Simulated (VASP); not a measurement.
# Si48O (a cell with a defect) in VASP: a series of runs, part 2 of 2

VASP 6.6.1. The steps go on from the part before.

### 3 Single point, PBE, collinear spin (with an interstitial atom, then relaxed in part)

INCAR

```
ALGO = Normal ; EDIFF = 1E-6
ENCUT = 520 ; GGA = PE
ISIF = 2 ; ISMEAR = 0
ISPIN = 2 ; LASPH = T
LCHARG = T ; LELF = T
LORBIT = 11 ; LREAL = Auto
LVHAR = T ; LWAVE = F
MAGMOM = 0 0 0 0 0 0 0 0.077 0.077 0 0.077 0 0 0 0 0 0 0 0 0.077 0 0.077 0.077 0 0 0 0 0 0 0 0 0.077 0.077 0 0.077 0 0.077 0 0.077 0 0 0 0.077 0 0 0 0 0 0.077 ; NBANDS = 133
NELECT = 197.0 ; NELM = 150
PREC = Accurate ; SIGMA = 0.02
```

KPOINTS

```
k-points
0
Gamma
  1 1 1
```

POSCAR

```
Si48O
1.0
   -3.8512806359      6.6706137355     -6.3650227141
    7.7025612717      0.0000000001     -6.3650227141
   -3.8512806358     -6.6706137355     -6.3650227141
Si O
48 1
Direct
    0.3125360812      0.1432865269      0.4817408768
    0.9789471961      0.3118485616      0.6447139473
    0.6447139473      0.9789471961      0.3118485616
    0.4741752363      0.8133670757      0.6461736080
    0.1432865269      0.4817408768      0.3125360812
    0.8133670757      0.6461736080      0.4741752363
    0.4817408768      0.3125360812      0.1432865269
    0.1312773626      0.9765127982      0.8220588144
    0.8220588144      0.1312773626      0.9765127982
    0.3118485616      0.6447139473      0.9789471961
    0.9765127982      0.8220588144      0.1312773626
    0.6461736080      0.4741752363      0.8133670757
    0.9803763282      0.1488778590      0.3130657360
    0.6445247916      0.3126754986      0.4786804316
    0.3130657360      0.9803763282      0.1488778590
    0.1376827453      0.8118269049      0.4852003526
    0.8118269049      0.4852003526      0.1376827453
    0.4786804316      0.6445247916      0.3126754986
    0.1488778590      0.3130657360      0.9803763282
    0.8087786008      0.9776798893      0.6395428540
    0.4852003526      0.1376827453      0.8118269049
    0.9776798893      0.6395428540      0.8087786008
    0.6395428540      0.8087786008      0.9776798893
    0.3126754986      0.4786804316      0.6445247916
    0.1871597253      0.0199662577      0.3591580970
    0.8543861372      0.1886193860      0.5214847717
    0.5214847717      0.8543861372      0.1886193860
    0.3515924566      0.6900468065      0.5207972521
    0.0199662577      0.3591580970      0.1871597253
    0.6900468065      0.5207972521      0.3515924566
    0.3591580970      0.1871597253      0.0199662577
    0.0112745189      0.8568205351      0.7020559707
    0.7020559707      0.0112745189      0.8568205351
    0.1886193860      0.5214847717      0.8543861372
    0.8568205351      0.7020559707      0.0112745189
    0.5207972521      0.3515924566      0.6900468065
    0.8556534440      0.0245547325      0.1937904793
    0.5206578348      0.1888085417      0.3546529017
    0.1937904793      0.8556534440      0.0245547325
    0.0215064285      0.6956505881      0.3481329808
    0.6956505881      0.3481329808      0.0215064285
    0.3546529017      0.5206578348      0.1888085417
    0.0245547325      0.1937904793      0.8556534440
    0.6844554743      0.8529570051      0.5202675973
    0.3481329808      0.0215064285      0.6956505881
    0.8529570051      0.5202675973      0.6844554743
    0.5202675973      0.6844554743      0.8529570051
    0.1888085417      0.3546529017      0.5206578348
    0.9166666667      0.9166666667      0.9166666667
```

Potentials or basis: VASP PAW PBE potentials, release 64 (Si, O).

Run with:

```
$ cat potpaw_PBE.64/Si/POTCAR potpaw_PBE.64/O/POTCAR > POTCAR
$ mpirun -np 1 vasp_gam > vasp.out
```

OUTCAR:

```text
EDIFF = 1E-6
   ENCUT = 520
   GGA = PE
   ISIF = 2
   ISMEAR = 0
   ISPIN = 2
   LASPH = T
   LORBIT = 11
   LREAL = Auto
   NELECT = 197.0
   NELM = 150
   PREC = Accurate

 ion  position               nearest neighbor table
   1  0.313  0.143  0.482-  25 2.36  48 2.38  38 2.38  45 2.38
   2  0.979  0.312  0.645-  26 2.36  46 2.36  43 2.37  48 2.37
   3  0.645  0.979  0.312-  27 2.36  44 2.36  37 2.37  38 2.37
   4  0.474  0.813  0.646-  28 2.36  47 2.37  44 2.38  45 2.38
   5  0.143  0.482  0.313-  29 2.36  42 2.38  48 2.38  40 2.38
   6  0.813  0.646  0.474-  30 2.36  44 2.37  46 2.38  40 2.38
   7  0.482  0.313  0.143-  31 2.36  38 2.38  42 2.38  41 2.38
   8  0.131  0.977  0.822-  32 2.29  39 2.35  43 2.35  49 2.36  45 2.45
   9  0.822  0.131  0.977-  33 2.29  43 2.35  37 2.35  49 2.36  41 2.45
  10  0.312  0.645  0.979-  34 2.36  47 2.36  39 2.37  42 2.37
[... 619 lines left out ...]
     -0.00062     -2.21364     -6.77314         0.003355     -0.001149      0.001917
      0.00000      0.00000    -17.50381        -0.000000      0.000000      0.000000
 -----------------------------------------------------------------------------------
    total drift:                                0.000000     -0.000000     -0.000034

  FREE ENERGIE OF THE ION-ELECTRON SYSTEM (eV)
  ---------------------------------------------------
  free  energy   TOTEN  =      -270.6123213130 eV

  energy  without entropy=     -270.6010252892  energy(sigma->0) =     -270.60667330

 total charge

# of ion       s       p       d       tot
------------------------------------------
    1        0.748   0.911   0.000   1.659
    2        0.749   0.920   0.000   1.669
    3        0.749   0.920   0.000   1.669
    4        0.748   0.910   0.000   1.658
    5        0.748   0.911   0.000   1.659
    6        0.748   0.910   0.000   1.658
[... 41 lines left out ...]
   48        0.748   0.912   0.000   1.661
   49        1.596   3.313   0.000   4.909
--------------------------------------------------
tot         37.626  46.986   0.000  84.612

 magnetization (x)

# of ion       s       p       d       tot
------------------------------------------
    1        0.000   0.009   0.000   0.009
    2        0.000   0.008   0.000   0.008
    3        0.000   0.008   0.000   0.008
    4        0.000   0.010   0.000   0.011
    5        0.000   0.009   0.000   0.009
    6        0.000   0.010   0.000   0.011
[... 41 lines left out ...]
   48        0.000   0.009   0.000   0.009
   49       -0.000  -0.002   0.000  -0.002
--------------------------------------------------
tot          0.011   0.474   0.000   0.485
```

OSZICAR:

```text
N       E                     dE             d eps       ncg     rms          rms(c)
DAV:   1     0.998611820344E+03    0.99861E+03   -0.85611E+04   532   0.130E+03
DAV:   2    -0.136081052825E+03   -0.11347E+04   -0.10592E+04   736   0.217E+02
DAV:   3    -0.271216429124E+03   -0.13514E+03   -0.13160E+03   648   0.669E+01
DAV:   4    -0.275496204477E+03   -0.42798E+01   -0.42533E+01   656   0.138E+01
DAV:   5    -0.275604423162E+03   -0.10822E+00   -0.10794E+00   672   0.236E+00    0.241E+01
DAV:   6    -0.271256010421E+03    0.43484E+01   -0.15088E+01   848   0.124E+01    0.149E+01
DAV:   7    -0.270767109082E+03    0.48890E+00   -0.65017E+00   592   0.500E+00    0.663E+00
DAV:   8    -0.270821461013E+03   -0.54352E-01   -0.42973E+00   664   0.421E+00    0.360E+00
DAV:   9    -0.270556160397E+03    0.26530E+00   -0.14279E+00   872   0.306E+00    0.904E-01
DAV:  10    -0.270614335626E+03   -0.58175E-01   -0.63149E-01   640   0.141E+00    0.782E-01
DAV:  11    -0.270611868717E+03    0.24669E-02   -0.22197E-02   632   0.400E-01    0.449E-01
DAV:  12    -0.270612511376E+03   -0.64266E-03   -0.46339E-02   616   0.388E-01    0.218E-01
DAV:  13    -0.270612173962E+03    0.33741E-03   -0.44029E-03   720   0.148E-01    0.107E-01
DAV:  14    -0.270612290431E+03   -0.11647E-03   -0.18335E-03   680   0.757E-02    0.332E-02
DAV:  15    -0.270612321563E+03   -0.31132E-04   -0.19289E-04   680   0.329E-02    0.202E-02
DAV:  16    -0.270612326461E+03   -0.48981E-05   -0.42141E-05   600   0.119E-02    0.229E-02
DAV:  17    -0.270612321697E+03    0.47640E-05   -0.18712E-05   656   0.877E-03    0.110E-02
DAV:  18    -0.270612321313E+03    0.38359E-06   -0.87108E-06   616   0.548E-03
   1 F= -.27061232E+03 E0= -.27060667E+03  d E =-.112960E-01  mag=     0.9996
```

Run time: 16 min. Hardware: 1 thread of Intel Xeon Platinum 8259CL at 2.50GHz (Skylake/Cascade Lake), shared host; peak memory 1.3 GiB.

What came out:

* Free energy: -270.6123 eV
* Largest force: 0.008 eV/Å
* Net moment: 1.00 μB per cell
* Valence electrons inside the program's atomic spheres: Si 1.66, 1.67, 1.63, 1.68 (each value once); O 4.91

Forces in eV/Å, atoms in the order of the input:
```
Si   0.002 -0.001 -0.004
Si  -0.004 -0.003 -0.004
Si  -0.001  0.005 -0.004
Si   0.001  0.000 -0.003
Si   0.000  0.002 -0.004
Si  -0.001  0.001 -0.003
Si  -0.002 -0.001 -0.004
Si  -0.002 -0.003  0.004
Si  -0.002  0.003  0.004
Si   0.004 -0.002 -0.004
Si   0.003  0.000  0.004
Si   0.000 -0.001 -0.003
Si   0.001  0.002 -0.002
Si   0.001  0.003 -0.002
Si   0.001 -0.002 -0.002
Si   0.001  0.008 -0.002
Si  -0.007 -0.003 -0.002
Si   0.003 -0.002 -0.002
Si  -0.003  0.000 -0.002
Si   0.002  0.001 -0.005
Si   0.006 -0.004 -0.002
Si  -0.002  0.001 -0.005
Si   0.000 -0.002 -0.005
Si  -0.003 -0.001 -0.002
Si  -0.001  0.000  0.003
Si  -0.004 -0.002  0.004
Si   0.001  0.005  0.004
Si  -0.002 -0.001  0.004
Si   0.000 -0.001  0.003
Si   0.002 -0.001  0.004
Si   0.001  0.001  0.003
Si   0.002 -0.003 -0.004
Si  -0.003  0.000 -0.004
Si   0.004 -0.003  0.004
Si   0.002  0.003 -0.004
Si   0.000  0.002  0.004
Si   0.000 -0.002  0.005
Si  -0.003 -0.002  0.002
Si  -0.002  0.001  0.005
Si  -0.006 -0.004  0.002
Si   0.007 -0.003  0.002
Si  -0.001  0.003  0.002
Si   0.002  0.001  0.005
Si  -0.001 -0.002  0.002
Si  -0.001  0.008  0.002
Si   0.003  0.000  0.002
Si  -0.001  0.002  0.002
Si   0.003 -0.001  0.002
O    0.000  0.000  0.000
```

Caveat: the k points lie up to 0.64 Å⁻¹ apart; the cell carries a net charge on a neutralising background, which shifts energy and pressure; the cell differs from its parent crystal (with an interstitial atom, then relaxed in part); the cell is charged against a uniform background, so pressure and absolute levels hang on convention.

### 4 Single point, PBE, collinear spin (with an interstitial atom, then relaxed in part)

INCAR

```
SYSTEM = Si48O
ALGO = Normal
EDIFF = 1E-6
ENCUT = 520
GGA = PE
ISIF = 2
ISMEAR = 0
ISPIN = 2
LASPH = .TRUE.
LCHARG = .TRUE.
LELF = .TRUE.
LORBIT = 11
LREAL = Auto
LVHAR = .TRUE.
LWAVE = .FALSE.
MAGMOM = 0 0 0 0 0 0 0 0.077 0.077 0 0.077 0 0 0 0 0 0 0 0 0.077 0 0.077 0.077 0 0 0 0 0 0 0 0 0.077 0.077 0 0.077 0 0.077 0 0.077 0 0 0 0.077 0 0 0 0 0 0.077
NBANDS = 133
NELECT = 199.0
NELM = 150
PREC = Accurate
SIGMA = 0.02
```

KPOINTS

```
k-points
0
G
  1 1 1
  0 0 0
```

POSCAR

```
Si48O
1.0
   -3.8512806359      6.6706137355     -6.3650227141
    7.7025612717      0.0000000001     -6.3650227141
   -3.8512806358     -6.6706137355     -6.3650227141
Si O
48 1
Direct
    0.3178634852      0.1412092426      0.4795649482
    0.9791743843      0.3120172276      0.6454253786
    0.6454253786      0.9791743843      0.3120172276
    0.4725296426      0.8113557874      0.6512500341
    0.1412092426      0.4795649482      0.3178634852
    0.8113557874      0.6512500341      0.4725296426
    0.4795649482      0.3178634852      0.1412092426
    0.1309363212      0.9817363152      0.8183604755
    0.8183604755      0.1309363212      0.9817363152
    0.3120172276      0.6454253786      0.9791743843
    0.9817363152      0.8183604755      0.1309363212
    0.6512500341      0.4725296426      0.8113557874
    0.9782005722      0.1535077354      0.3108362495
    0.6426000292      0.3104812941      0.4839875533
    0.3108362495      0.9782005722      0.1535077354
    0.1387820793      0.8119819726      0.4852895632
    0.8119819726      0.4852895632      0.1387820793
    0.4839875533      0.6426000292      0.3104812941
    0.1535077354      0.3108362495      0.9782005722
    0.8144967146      0.9752549477      0.6384893136
    0.4852895632      0.1387820793      0.8119819726
    0.9752549477      0.6384893136      0.8144967146
    0.6384893136      0.8144967146      0.9752549477
    0.3104812941      0.4839875533      0.6426000292
    0.1820832992      0.0219775459      0.3608036907
    0.8541589491      0.1879079548      0.5213161058
    0.5213161058      0.8541589491      0.1879079548
    0.3537683852      0.6921240908      0.5154698481
    0.0219775459      0.3608036907      0.1820832992
    0.6921240908      0.5154698481      0.3537683852
    0.3608036907      0.1820832992      0.0219775459
    0.0149728579      0.8515970181      0.7023970121
    0.7023970121      0.0149728579      0.8515970181
    0.1879079548      0.5213161058      0.8541589491
    0.8515970181      0.7023970121      0.0149728579
    0.5154698481      0.3537683852      0.6921240908
    0.8580783857      0.0188366187      0.1948440197
    0.5228520392      0.1907333041      0.3493457801
    0.1948440197      0.8580783857      0.0188366187
    0.0213513607      0.6945512540      0.3480437702
    0.6945512540      0.3480437702      0.0213513607
    0.3493457801      0.5228520392      0.1907333041
    0.0188366187      0.1948440197      0.8580783857
    0.6798255979      0.8551327612      0.5224970839
    0.3480437702      0.0213513607      0.6945512540
    0.8551327612      0.5224970839      0.6798255979
    0.5224970839      0.6798255979      0.8551327612
    0.1907333041      0.3493457801      0.5228520392
    0.9166666667      0.9166666667      0.9166666667
```

Run with:

```
$ cat potpaw_PBE.64/Si/POTCAR potpaw_PBE.64/O/POTCAR > POTCAR
$ mpirun -np 1 vasp_gam > vasp.out
```

Run time: 12 min. Hardware: 1 thread of Intel Xeon Platinum 8259CL at 2.50GHz (Skylake/Cascade Lake), shared host; peak memory 1.3 GiB.

Results (log left out):

```yaml
Free_energy: -258.7024 eV
Largest_force: 0.008 eV/Å
Net_moment: 1.00 μB per cell
Valence_electrons_inside_the_program's_atomic_spheres: Si 1.67, 1.68, 1.65, 1.69 (each value once); O 4.91
```

Forces on the atoms (eV/Å):
```
Si   0.001 -0.004 -0.001
Si  -0.002 -0.001  0.001
Si   0.000  0.002  0.001
Si   0.000  0.001  0.000
Si   0.003  0.003 -0.001
Si  -0.001  0.000  0.000
Si  -0.004  0.001 -0.001
Si   0.001  0.004 -0.001
Si   0.003 -0.003 -0.001
Si   0.002 -0.001  0.001
Si  -0.004 -0.001 -0.001
Si   0.001 -0.001  0.000
Si   0.000  0.001  0.000
Si   0.000  0.000  0.000
Si   0.001  0.000  0.000
Si  -0.001  0.007  0.003
Si  -0.006 -0.004  0.003
Si   0.001  0.000  0.000
Si  -0.001 -0.001  0.000
Si  -0.002 -0.004 -0.003
Si   0.006 -0.003  0.003
Si   0.005  0.000 -0.003
Si  -0.003  0.004 -0.003
Si   0.000 -0.001  0.000
Si   0.000  0.001  0.000
Si  -0.002 -0.001 -0.001
Si   0.000  0.002 -0.001
Si  -0.001 -0.004  0.001
Si  -0.001 -0.001  0.000
Si   0.004  0.001  0.001
Si   0.001  0.000  0.000
Si  -0.001  0.004  0.001
Si   0.004 -0.001  0.001
Si   0.002 -0.001 -0.001
Si  -0.003 -0.003  0.001
Si  -0.003  0.003  0.001
Si   0.003  0.004  0.003
Si  -0.001  0.000  0.000
Si   0.002 -0.004  0.003
Si  -0.006 -0.003 -0.003
Si   0.006 -0.004 -0.003
Si   0.000  0.000  0.000
Si  -0.005  0.000  0.003
Si  -0.001  0.000  0.000
Si   0.001  0.007 -0.003
Si   0.001 -0.001  0.000
Si   0.000  0.001  0.000
Si   0.000 -0.001  0.000
O    0.000  0.000  0.000
```

Levels at points of the mesh, in eV from the Fermi level:
Spin up:
| k point | band 97 | band 98 | band 99 | band 100 | band 101 | band 102 | band 103 | band 104 |
| --- | --- | --- | --- | --- | --- | --- | --- | --- |
| (0.00, 0.00, 0.00) | -0.79 | -0.45 | -0.05 | -0.05 | 0.48 | 0.48 | 0.55 | 0.96 |
Spin down:
| k point | band 97 | band 98 | band 99 | band 100 | band 101 | band 102 | band 103 | band 104 |
| --- | --- | --- | --- | --- | --- | --- | --- | --- |
| (0.00, 0.00, 0.00) | -0.77 | -0.44 | 0.00 | 0.00 | 0.49 | 0.49 | 0.56 | 0.97 |

Caveat: the k points lie up to 0.64 Å⁻¹ apart; the cell carries a net charge on a neutralising background, which shifts energy and pressure; the cell differs from its parent crystal (with an interstitial atom, then relaxed in part); the cell is charged against a uniform background, so pressure and absolute levels hang on convention.
